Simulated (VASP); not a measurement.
A run of VASP 6.6.1 is set up as follows.

INCAR

```
ALGO     = Normal         # electronic algorithm
EDIFF    = 1E-6           # SCF threshold, eV
ENCUT    = 520            # plane-wave cutoff, eV
GGA      = PS             # functional
ISIF     = 2              # what is computed and relaxed
ISMEAR   = 0              # smearing method
LASPH    = True           # aspherical terms in the spheres
LCHARG   = True           # write CHGCAR
LELF     = True           # ELF
LREAL    = False          # projectors in reciprocal space
LVHAR    = True         
LWAVE    = False          # write WAVECAR
NBANDS   = 18             # bands
NELM     = 100            # most SCF steps
PREC     = Accurate       # precision mode
SIGMA    = 0.1            # smearing width, eV
```

Contents of KPOINTS:

```
k-points
0
Gamma
  10 10 10
```

POSCAR

```
CaZn
1.0
    3.6486837200      0.0000000000      0.0000000000
    0.0000000000      3.6486837200      0.0000000000
    0.0000000000      0.0000000000      3.6486837200
Ca Zn
1 1
Direct
    0.0588403974     -0.0812155897     -0.0224656359
    0.5000000000      0.5000000000      0.5000000000
```

Potentials or basis: VASP PAW PBE potentials, release 64 (Ca_sv, Zn).

Command:

```bash
$ cat potpaw_PBE.64/Ca_sv/POTCAR potpaw_PBE.64/Zn/POTCAR > POTCAR
$ mpirun -np 1 vasp_std > vasp.out
```

Q: What does it give for the band gap on the k mesh?

A: Zero (bands 11 and 12 overlap by 1.91 eV).

Q: What does it give for the pressure?

A: 0.6 GPa.

Q: Estimate the largest force.

A: 0.979 eV/Å.

Forces on the atoms (eV/Å):
```
Ca  -0.584  0.749  0.241
Zn   0.584 -0.749 -0.241
```

Caveat: the cell differs from its parent crystal (one atom moved); the PAW data sets were made with another functional, which shifts forces and pressure a little.

Cost: the PBEsol single point behind this (2 atoms in its input) needed 3 min of wall time on one MPI rank of AMD EPYC 9R45 (Zen 5). The host was shared with other jobs, which can slow a run.
